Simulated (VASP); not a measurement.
# MgSc2Se4: structure and properties in VASP, part 4 of 8

What structure does MgSc2Se4 take at this level, and what are its properties? The start is a computed cell from the Materials Project.

VASP 6.6.1; PBEsol; plane waves and PAW (Mg, Sc_sv, Se).

So far, gap on the k-mesh (eV): 0.993 in steps 2, 3 and 4.

## 5. Bands along the symmetry lines (PBEsol)

Levels along the symmetry lines show where the bands peak and cross; KPOINTS_OPT computes them in the converged potential.

File INCAR:

```
SYSTEM = MgSc2Se4
PREC = Accurate
ENCUT = 400
EDIFF = 1E-06
NELM = 100
ISMEAR = 0
SIGMA = 0.05
LREAL = .FALSE.
ALGO = Normal
GGA = PS
NBANDS = 80
LASPH = .TRUE.
LORBIT = 11
LWAVE = .FALSE.
LCHARG = .FALSE.
KPAR = 8
```

File POSCAR:

```
MgSc2Se4
1.0
    0.0000000000      5.5479961736      5.5479961736
    5.5479961736      0.0000000000      5.5479961736
    5.5479961736      5.5479961736      0.0000000000
Mg Sc Se
2 4 8
Direct
    0.2500000000      0.2500000000      0.2500000000
    0.0000000000      0.0000000000      0.0000000000
    0.1250000000      0.6250000000      0.6250000000
    0.6250000000      0.1250000000      0.6250000000
    0.6250000000      0.6250000000      0.1250000000
    0.6250000000      0.6250000000      0.6250000000
    0.8515504643      0.3828165152      0.3828165152
    0.3828165152      0.8515504643      0.3828165152
    0.3828165152      0.3828165152      0.8515504643
    0.3828165152      0.3828165152      0.3828165152
    0.3984495357      0.8671834848      0.8671834848
    0.8671834848      0.3984495357      0.8671834848
    0.8671834848      0.8671834848      0.3984495357
    0.8671834848      0.8671834848      0.8671834848
```

File KPOINTS:

```
Automatic mesh
0
Gamma
4 4 4
0 0 0
```

File KPOINTS_OPT:

```
Line mode
12
Line-mode
Reciprocal
  0.00000000   0.00000000   0.00000000 GAMMA
  0.50000000   0.00000000   0.50000000 X

  0.50000000   0.00000000   0.50000000 X
  0.50000000   0.25000000   0.75000000 W

  0.50000000   0.25000000   0.75000000 W
  0.37500000   0.37500000   0.75000000 K

  0.37500000   0.37500000   0.75000000 K
  0.00000000   0.00000000   0.00000000 GAMMA

  0.00000000   0.00000000   0.00000000 GAMMA
  0.50000000   0.50000000   0.50000000 L

  0.50000000   0.50000000   0.50000000 L
  0.62500000   0.25000000   0.62500000 U

  0.62500000   0.25000000   0.62500000 U
  0.50000000   0.25000000   0.75000000 W

  0.50000000   0.25000000   0.75000000 W
  0.50000000   0.50000000   0.50000000 L

  0.50000000   0.50000000   0.50000000 L
  0.37500000   0.37500000   0.75000000 K

  0.62500000   0.25000000   0.62500000 U
  0.50000000   0.00000000   0.50000000 X
```

Potentials, in the order of the species: Mg, Sc_sv and Se (PBE family, release 64).

Started as:

```sh
$ mpirun -np 8 vasp_std
```

The program printed:

```text
[... set-up lines as in an earlier step ...]
 entering main loop
       N       E                     dE             d eps       ncg     rms          rms(c)
DAV:   1     0.108190818028E+04    0.10819E+04   -0.33723E+04  1360   0.891E+02
DAV:   2     0.556008471821E+02   -0.10263E+04   -0.97291E+03  1280   0.333E+02
DAV:   3    -0.828944981400E+02   -0.13850E+03   -0.13111E+03  2080   0.117E+02
DAV:   4    -0.916353767981E+02   -0.87409E+01   -0.86797E+01  2112   0.357E+01
DAV:   5    -0.917771598324E+02   -0.14178E+00   -0.14170E+00  2032   0.592E+00    0.175E+01
DAV:   6    -0.831049138340E+02    0.86722E+01   -0.14148E+01  1888   0.228E+01    0.656E+00
DAV:   7    -0.827106945722E+02    0.39422E+00   -0.12175E+00  1808   0.389E+00    0.379E+00
DAV:   8    -0.826517484011E+02    0.58946E-01   -0.28295E-01  1928   0.194E+00    0.817E-01
DAV:   9    -0.826522743682E+02   -0.52597E-03   -0.64414E-02  1864   0.161E+00    0.548E-01
DAV:  10    -0.826501020987E+02    0.21723E-02   -0.16072E-02  1848   0.114E+00    0.282E-01
DAV:  11    -0.826490061345E+02    0.10960E-02   -0.33726E-03  1888   0.509E-01    0.969E-02
DAV:  12    -0.826490488703E+02   -0.42736E-04   -0.36163E-04  1904   0.949E-02    0.516E-02
DAV:  13    -0.826490883257E+02   -0.39455E-04   -0.21166E-05  1712   0.214E-02    0.365E-02
DAV:  14    -0.826491023434E+02   -0.14018E-04   -0.46603E-05  1768   0.413E-02    0.964E-03
DAV:  15    -0.826491026324E+02   -0.28906E-06   -0.27668E-06  1464   0.686E-03
   1 F= -.82649103E+02 E0= -.82649103E+02  d E =-.138612E-26
 Start KPOINTS_OPT (optional k-point list driver)
k-point batch [1-8\120]
       N       E                     dE             ncg
DAV:   1     0.262486934766E+02   -0.37380E+04     1392
DAV:   2    -0.794689851575E+04   -0.79731E+04     1280
DAV:   3    -0.885281244212E+04   -0.90591E+03     1920
DAV:   4    -0.892657754518E+04   -0.73765E+02     1960
DAV:   5    -0.892824902100E+04   -0.16715E+01     1920
DAV:   6    -0.892833460313E+04   -0.85582E-01     1968
DAV:   7    -0.892833759302E+04   -0.29899E-02     1904
DAV:   8    -0.892833770195E+04   -0.10893E-03     1680
DAV:   9    -0.892833770254E+04   -0.59156E-06     1184
[...]
k-point batch [113-120\120]
       N       E                     dE             ncg
DAV:   1     0.984572095707E+02   -0.12301E+05     1400
DAV:   2    -0.797299676861E+04   -0.80715E+04     1280
DAV:   3    -0.890398446211E+04   -0.93099E+03     1872
DAV:   4    -0.897429556026E+04   -0.70311E+02     1960
DAV:   5    -0.897569364621E+04   -0.13981E+01     1928
DAV:   6    -0.897576117264E+04   -0.67526E-01     2008
DAV:   7    -0.897576315208E+04   -0.19794E-02     1928
DAV:   8    -0.897576325619E+04   -0.10411E-03     1568
DAV:   9    -0.897576325673E+04   -0.53741E-06     1192
```

Run time: 5.5 min. Hardware: 8 MPI ranks of AMD EPYC 7R43, shared host; peak memory 4.3 GiB; 44 min of CPU time.

From OUTCAR (step 5):

```text
   k-points           NKPTS =      8   k-points in BZ     NKDIM =      8   number of bands    NBANDS=     80

   NELECT =      96.0000    total number of electrons

 E-fermi :   2.8311

 k-point     1 :       0.0000    0.0000    0.0000
  band No.  band energies     occupation
    ...
     44       1.4420      2.00000
     45       1.4420      2.00000
     46       2.4596      2.00000
     47       2.4596      2.00000
     48       2.4596      2.00000
     49       3.4526      0.00000
     50       3.7332      0.00000
     51       3.7332      0.00000
     52       4.5775      0.00000
     53       4.5775      0.00000
    ...

  Total       -0.0115202     -0.0115202     -0.0115202     -0.0000000      0.0000000     -0.0000000
  in kB       -0.0540421     -0.0540421     -0.0540421     -0.0000000      0.0000000     -0.0000000
  external PRESSURE =      -0.0540421 kB  Pullay stress =       0.0000000 kB

 POSITION                                       TOTAL-FORCE (eV/Angst)
 -----------------------------------------------------------------------------------
      2.77400      2.77400      2.77400        -0.000000     -0.000000      0.000000
      0.00000      0.00000      0.00000        -0.000000      0.000000      0.000000
      6.93500      4.16100      4.16100        -0.000000      0.000000      0.000000
      4.16100      6.93500      4.16100        -0.000000      0.000000      0.000000
      4.16100      4.16100      6.93500        -0.000000     -0.000000      0.000000
      6.93500      6.93500      6.93500        -0.000000     -0.000000      0.000000
      4.24773      6.84826      6.84826         0.000689     -0.000689     -0.000689
      6.84826      4.24773      6.84826        -0.000689      0.000689     -0.000689
      6.84826      6.84826      4.24773        -0.000689     -0.000689      0.000689
      4.24773      4.24773      4.24773         0.000689      0.000689      0.000689
      9.62226      7.02173      7.02173        -0.000689      0.000689      0.000689
      7.02173      9.62226      7.02173         0.000689     -0.000689      0.000689
      7.02173      7.02173      9.62226         0.000689      0.000689     -0.000689
      9.62226      9.62226      9.62226        -0.000689     -0.000689     -0.000689
 -----------------------------------------------------------------------------------
    total drift:                               -0.000000     -0.000000      0.000000

  FREE ENERGIE OF THE ION-ELECTRON SYSTEM (eV)
  ---------------------------------------------------
  free  energy   TOTEN  =       -82.6491026324 eV

  energy  without entropy=      -82.6491026324  energy(sigma->0) =      -82.64910263

[... 9 parts as in an earlier step ...]

[... 7 further parts left out ...]
```

Spin-orbit coupling is off here; it would split degenerate levels, and it lifts a valence top of Se p states by about 0.1 eV.

Numbers from this step:

```yaml
scf_cycles: 15
bands: 80
fermi_energy: 2.831 eV
pressure: -0.005404 GPa
least_gap_on_mesh_and_path: 0.9929 eV
least_direct_gap_on_mesh_and_path: 0.9929 eV
```

The electronic bands at the labelled points (eV, zero at the valence-band top; v1 is the highest filled band, c1 the lowest empty one):

| point | v4 | v3 | v2 | v1 | c1 | c2 | c3 | c4 |
| --- | --- | --- | --- | --- | --- | --- | --- | --- |
| Γ | -1.02 | 0.00 | 0.00 | 0.00 | 0.99 | 1.27 | 1.27 | 2.12 |
| 0.45 of the way | -1.03 | -0.81 | -0.29 | -0.29 | 1.29 | 1.69 | 1.72 | 2.01 |
| X | -1.01 | -1.01 | -0.66 | -0.66 | 1.63 | 1.63 | 2.45 | 2.45 |
| 0.45 of the way | -1.03 | -1.03 | -0.72 | -0.72 | 1.75 | 1.75 | 2.37 | 2.37 |
| W | -1.04 | -1.04 | -0.82 | -0.82 | 2.06 | 2.06 | 2.08 | 2.08 |
| 0.55 of the way | -1.10 | -1.02 | -0.88 | -0.65 | 1.87 | 1.94 | 2.19 | 2.27 |
| K | -1.19 | -0.99 | -0.90 | -0.58 | 1.80 | 1.89 | 2.30 | 2.33 |
| 0.55 of the way | -0.95 | -0.92 | -0.38 | -0.16 | 1.45 | 1.66 | 1.67 | 2.17 |
| Γ | -1.02 | 0.00 | 0.00 | 0.00 | 0.99 | 1.27 | 1.27 | 2.12 |
| 0.45 of the way | -0.86 | -0.82 | -0.13 | -0.13 | 1.33 | 1.55 | 1.55 | 2.20 |
| L | -1.00 | -0.70 | -0.35 | -0.35 | 1.84 | 1.84 | 1.86 | 2.07 |
| 0.55 of the way | -1.07 | -0.82 | -0.77 | -0.45 | 1.83 | 2.03 | 2.05 | 2.12 |
| U | -1.19 | -0.99 | -0.90 | -0.58 | 1.80 | 1.89 | 2.30 | 2.33 |
| 0.45 of the way | -1.10 | -1.02 | -0.88 | -0.65 | 1.87 | 1.94 | 2.19 | 2.27 |
| W | -1.04 | -1.04 | -0.82 | -0.82 | 2.06 | 2.06 | 2.08 | 2.08 |
| 0.55 of the way | -1.06 | -0.84 | -0.70 | -0.47 | 1.90 | 1.92 | 2.08 | 2.14 |
| L | -1.00 | -0.70 | -0.35 | -0.35 | 1.84 | 1.84 | 1.86 | 2.07 |
| 0.45 of the way | -1.05 | -0.79 | -0.65 | -0.42 | 1.84 | 1.99 | 1.99 | 2.12 |
| K | -1.19 | -0.99 | -0.90 | -0.58 | 1.80 | 1.89 | 2.30 | 2.33 |
| jump to U | -1.19 | -0.99 | -0.90 | -0.58 | 1.80 | 1.89 | 2.30 | 2.33 |
| 0.45 of the way | -1.09 | -0.96 | -0.78 | -0.63 | 1.70 | 1.73 | 2.40 | 2.42 |
| X | -1.01 | -1.01 | -0.66 | -0.66 | 1.63 | 1.63 | 2.45 | 2.45 |

Of the projections kept (Mg, Sc, Se), the largest for each band there; the rest of the weight can lie on other orbitals:

| point | v4 | v3 | v2 | v1 | c1 | c2 | c3 | c4 |
| --- | --- | --- | --- | --- | --- | --- | --- | --- |
| Γ | Se 0.92 | Se 0.96 | Se 0.96 | Se 0.96 | Sc 0.79 | Sc 0.93 | Sc 0.93 | Sc 0.95 |
| X | Se 0.85 | Se 0.85 | Se 0.90 | Se 0.90 | Sc 0.91 | Sc 0.91 | Sc 0.93 | Sc 0.93 |
| W | Se 0.84 | Se 0.84 | Se 0.81 | Se 0.81 | Sc 0.88 | Sc 0.88 | Sc 0.91 | Sc 0.91 |
| K | Se 0.74 | Se 0.81 | Se 0.85 | Se 0.89 | Sc 0.91 | Sc 0.88 | Sc 0.88 | Sc 0.90 |
| Γ | Se 0.92 | Se 0.96 | Se 0.96 | Se 0.96 | Sc 0.79 | Sc 0.93 | Sc 0.93 | Sc 0.95 |
| L | Se 0.78 | Se 0.92 | Se 0.90 | Se 0.90 | Sc 0.92 | Sc 0.92 | Sc 0.86 | Sc 0.86 |

The path finds the gap of the mesh within 0.02 eV, so the mesh comes close to both band edges.

## 6. Total and projected DOS (PBEsol)

A density of states needs more k-points than a total energy; ISMEAR = -5 takes tetrahedra, and LORBIT projects the states on the PAW spheres. The mesh is finer than in the run before.

Changes to INCAR since step 5:

```diff
@@ -5,3 +5,3 @@
 NELM = 100
-ISMEAR = 0
+ISMEAR = -5
 SIGMA = 0.05
@@ -16 +16,2 @@
 KPAR = 8
+NEDOS = 2001
```

POSCAR is that of step 5.

File KPOINTS:

```
Automatic mesh
0
Gamma
5 5 5
0 0 0
```

Started as:

```sh
$ mpirun -np 8 vasp_std
```

The program printed:

```text
[... set-up lines as in an earlier step ...]
 entering main loop
       N       E                     dE             d eps       ncg     rms          rms(c)
DAV:   1     0.106317051366E+04    0.10632E+04   -0.33538E+04  1680   0.889E+02
DAV:   2     0.475887289262E+02   -0.10156E+04   -0.96385E+03  1600   0.329E+02
DAV:   3    -0.838761871825E+02   -0.13146E+03   -0.12473E+03  2608   0.115E+02
DAV:   4    -0.917024596372E+02   -0.78263E+01   -0.77866E+01  2664   0.328E+01
DAV:   5    -0.917793211212E+02   -0.76861E-01   -0.76801E-01  2568   0.497E+00    0.175E+01
DAV:   6    -0.831057574178E+02    0.86736E+01   -0.14300E+01  2392   0.228E+01    0.658E+00
DAV:   7    -0.827134450645E+02    0.39231E+00   -0.12135E+00  2248   0.384E+00    0.381E+00
DAV:   8    -0.826542270344E+02    0.59218E-01   -0.28817E-01  2400   0.192E+00    0.813E-01
DAV:   9    -0.826549701593E+02   -0.74312E-03   -0.64699E-02  2368   0.161E+00    0.548E-01
DAV:  10    -0.826527832017E+02    0.21870E-02   -0.15655E-02  2272   0.113E+00    0.276E-01
DAV:  11    -0.826517355730E+02    0.10476E-02   -0.32753E-03  2360   0.501E-01    0.957E-02
DAV:  12    -0.826517768203E+02   -0.41247E-04   -0.36569E-04  2368   0.930E-02    0.531E-02
DAV:  13    -0.826518110901E+02   -0.34270E-04   -0.18961E-05  2152   0.211E-02    0.394E-02
DAV:  14    -0.826518286938E+02   -0.17604E-04   -0.49162E-05  2136   0.394E-02    0.113E-02
DAV:  15    -0.826518286262E+02    0.67570E-07   -0.28936E-06  1728   0.646E-03
   1 F= -.82651829E+02 E0= -.82651829E+02  d E =0.000000E+00
```

Wall time 81 s (8 MPI ranks); peak memory 3.4 GiB; 11 min of CPU time.

Parts of OUTCAR (step 6):

```text
   k-points           NKPTS =     10   k-points in BZ     NKDIM =     10   number of bands    NBANDS=     80

   NELECT =      96.0000    total number of electrons

 E-fermi :   2.4774

 k-point     1 :       0.0000    0.0000    0.0000
  band No.  band energies     occupation
    ...
     44       1.4417      2.00000
     45       1.4417      2.00000
     46       2.4592      2.00000
     47       2.4592      2.00000
     48       2.4592      2.00000
     49       3.4527      0.00000
     50       3.7336      0.00000
     51       3.7336      0.00000
     52       4.5779      0.00000
     53       4.5779      0.00000
    ...

  Total       -0.0161067     -0.0161067     -0.0161067     -0.0000000      0.0000000     -0.0000000
  in kB       -0.0755579     -0.0755579     -0.0755579     -0.0000000      0.0000000     -0.0000000
  external PRESSURE =      -0.0755579 kB  Pullay stress =       0.0000000 kB

 POSITION                                       TOTAL-FORCE (eV/Angst)
 -----------------------------------------------------------------------------------
      2.77400      2.77400      2.77400         0.000000     -0.000000     -0.000000
      0.00000      0.00000      0.00000         0.000000     -0.000000     -0.000000
      6.93500      4.16100      4.16100         0.000000     -0.000000     -0.000000
      4.16100      6.93500      4.16100         0.000000     -0.000000     -0.000000
      4.16100      4.16100      6.93500         0.000000     -0.000000     -0.000000
      6.93500      6.93500      6.93500         0.000000     -0.000000     -0.000000
      4.24773      6.84826      6.84826         0.000608     -0.000608     -0.000608
      6.84826      4.24773      6.84826        -0.000608      0.000608     -0.000608
      6.84826      6.84826      4.24773        -0.000608     -0.000608      0.000608
      4.24773      4.24773      4.24773         0.000608      0.000608      0.000608
      9.62226      7.02173      7.02173        -0.000608      0.000608      0.000608
      7.02173      9.62226      7.02173         0.000608     -0.000608      0.000608
      7.02173      7.02173      9.62226         0.000608      0.000608     -0.000608
      9.62226      9.62226      9.62226        -0.000608     -0.000608     -0.000608
 -----------------------------------------------------------------------------------
    total drift:                               -0.000000     -0.000000      0.000000

  FREE ENERGIE OF THE ION-ELECTRON SYSTEM (eV)
  ---------------------------------------------------
  free  energy   TOTEN  =       -82.6518286262 eV

  energy  without entropy=      -82.6518286262  energy(sigma->0) =      -82.65182863

[... 7 parts as in an earlier step ...]

[... 9 further parts left out ...]
```

This step gave:

- irreducible k-points: 10
- free energy (TOTEN): -82.6518 eV
- Fermi energy: 2.477 eV
- pressure: -0.007556 GPa
- gap on the k-mesh: 0.9935 eV
- least direct gap on the k-mesh: 0.9935 eV

The density of states has structure finer than the step of the table below, so its rows give means over 0.5 eV, whole bins alone (the curve runs from -12.0 to 2.57 eV). Peaks (eV: height): total -11.70: 43.1, -3.07: 19.9, -1.56: 31.2, 2.38: 23.4; Se p -3.07: 7.21, -2.41: 7.44, -1.56: 13.4, -1.00: 9.63; Sc d -1.56: 4.68, 2.38: 16.3; Sc p -11.70: 0.471, -3.07: 0.581, -1.94: 0.521, -1.00: 0.616; Sc s -3.54: 0.885, -3.07: 0.309, -2.41: 0.243.

States under -12.0 eV and over 2.6 eV are left out. Density of states against energy, zero at the valence-band top; means over each step; values in states/eV/cell:

| energy (eV) | total | Se p | Sc d | Sc p | Sc s | Mg p | Se s |
| --- | --- | --- | --- | --- | --- | --- | --- |
| -11.5 | 14.7 | 0.00356 | 0.175 | 0.139 | 0.0106 | 0.0271 | 10.7 |
| -11.0 | 0 | 0 | 0 | 0 | 0 | 0 | 0 |
| -10.5 | 0 | 0 | 0 | 0 | 0 | 0 | 0 |
| -10.0 | 0 | 0 | 0 | 0 | 0 | 0 | 0 |
| -9.5 | 0 | 0 | 0 | 0 | 0 | 0 | 0 |
| -9.0 | 0 | 0 | 0 | 0 | 0 | 0 | 0 |
| -8.5 | 0 | 0 | 0 | 0 | 0 | 0 | 0 |
| -8.0 | 0 | 0 | 0 | 0 | 0 | 0 | 0 |
| -7.5 | 0 | 0 | 0 | 0 | 0 | 0 | 0 |
| -7.0 | 0 | 0 | 0 | 0 | 0 | 0 | 0 |
| -6.5 | 0 | 0 | 0 | 0 | 0 | 0 | 0 |
| -6.0 | 0 | 0 | 0 | 0 | 0 | 0 | 0 |
| -5.5 | 0 | 0 | 0 | 0 | 0 | 0 | 0 |
| -5.0 | 0.0656 | 0.0203 | 0.00279 | 8.6e-5 | 0.00268 | 5.8e-5 | 2.9e-4 |
| -4.5 | 1.39 | 0.446 | 0.0595 | 0.00861 | 0.0490 | 0.00479 | 0.0116 |
| -4.0 | 7.19 | 2.42 | 0.260 | 0.105 | 0.222 | 0.0317 | 0.0609 |
| -3.5 | 10.3 | 3.60 | 0.417 | 0.0733 | 0.587 | 0.0599 | 0.113 |
| -3.0 | 10.9 | 4.00 | 0.519 | 0.301 | 0.194 | 0.0418 | 0.0886 |
| -2.5 | 10.8 | 4.20 | 0.923 | 0.210 | 0.132 | 0.0621 | 0.0686 |
| -2.0 | 18.2 | 7.68 | 1.87 | 0.369 | 0.104 | 0.146 | 0.0395 |
| -1.5 | 18.2 | 7.89 | 2.56 | 0.233 | 0.0590 | 0.0683 | 0.0513 |
| -1.0 | 11.5 | 5.56 | 0.627 | 0.330 | 0.0661 | 0.0431 | 0.0293 |
| -0.5 | 6.58 | 3.42 | 0.284 | 0.157 | 0.0140 | 0.0346 | 0.0113 |
| 0.0 | 0.828 | 0.463 | 0.0232 | 0.0176 | 4.1e-4 | 0.00276 | 7.5e-4 |
| 0.5 | 0 | 0 | 0 | 0 | 0 | 0 | 0 |
| 1.0 | 0.121 | 0.00318 | 0.0586 | 6.4e-5 | 9.6e-4 | 4.3e-4 | 5.3e-4 |
| 1.5 | 3.68 | 0.144 | 2.14 | 0.00660 | 0.0282 | 0.0143 | 0.00830 |
| 2.0 | 11.5 | 0.465 | 7.47 | 0.0232 | 0.0603 | 0.0513 | 0.0312 |

The gap on this mesh is 0.99 eV. In the top eV of the valence band the largest shares in the PAW spheres are Se p 51 %. The rest lies in smaller channels or between the spheres.

(Part 4 of 8 ends here.)

[Lines on the potential files, build, host, timing and source positions are cut from VASP's logs without a mark.]

[Logs are printed without paths, hosts, clocks, repeated set-up lines and the standing remarks that a program may print on its own settings, such as how far it seeks lower states.]

[Hosts, paths, dates, database ids (printed as entryN), source tags and the programs' standing remarks are cut or masked in the printed files.]

[A measured line is paired with the nearest computed mode of its activity, which favours agreement.]

[In band tables of VASP the shares of atoms and orbitals are scaled to a sum of 1 inside the atoms' spheres.]
